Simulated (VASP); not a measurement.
TaW: work function with PBE

The system is TaW, a slab with vacuum.

```
Ta W
1.0
     2.81563    0.00000    0.00000
    -0.96495    5.23829    0.00000
     0.00000    0.00000   24.13247
Ta W
5 5
Direct
  0.25533 0.74502 0.31078
  0.51065 0.49003 0.40539
  0.76598 0.23505 0.50000
  0.02131 0.98007 0.59461
  0.27664 0.72509 0.68922
  0.75533 0.24502 0.31078
  0.01065 0.99003 0.40539
  0.26598 0.73505 0.50000
  0.52131 0.48007 0.59461
  0.77664 0.22509 0.68922
```

The cell isn't the ideal one: the (1 1 1) slab of TaW, cut from the database cell, not relaxed.

| Quantity | Value |
| --- | --- |
| Program | VASP 6.6.1 |
| Task | work function |
| Functional | PBE |
| Potentials or basis | VASP PAW PBE potentials, release 64 (Ta_pv, W_sv) |
| Cutoff | 520 eV |
| k mesh | 10 × 5 × 1 |
| Occupations | gaussian, width 0.05 eV |
| Spin | no spin polarisation |
| Dipole correction | yes |
| Further INCAR settings | ALGO = Normal; EDIFF = 1e-06 |

The largest force is 0.755 eV/Å. The band gap on the k mesh is none (metal or under the smearing width) and the work function of the upper face is 4.84 eV. The work function of the lower face is 4.84 eV.

Forces on the atoms (eV/Å):
```
Ta  -0.143  0.166 -0.257
Ta   0.070  0.065 -0.357
Ta   0.000  0.000  0.000
Ta  -0.070 -0.065  0.357
Ta   0.143 -0.166  0.257
W    0.159 -0.183  0.715
W   -0.040 -0.088 -0.416
W    0.000  0.000  0.000
W    0.040  0.088  0.416
W   -0.159  0.183 -0.715
```

Levels at points of the mesh, in eV from the Fermi level:
| k point | band 60 | band 61 | band 62 | band 63 | band 64 | band 65 | band 66 | band 67 |
| --- | --- | --- | --- | --- | --- | --- | --- | --- |
| (0.00, 0.00, 0.00) | -0.12 | -0.02 | 0.22 | 0.26 | 0.39 | 1.02 | 1.07 | 1.21 |
| (0.50, 0.00, 0.00) | -0.41 | -0.30 | -0.16 | -0.13 | 0.11 | 0.53 | 0.65 | 1.09 |

Wall time 13 min on 1 thread of Intel(R) Xeon(R) 6975P-C (Granite Rapids), on a shared host, peak memory 0.74 GiB.

The run has no spin-orbit coupling, so splittings on Ta, W are missing.
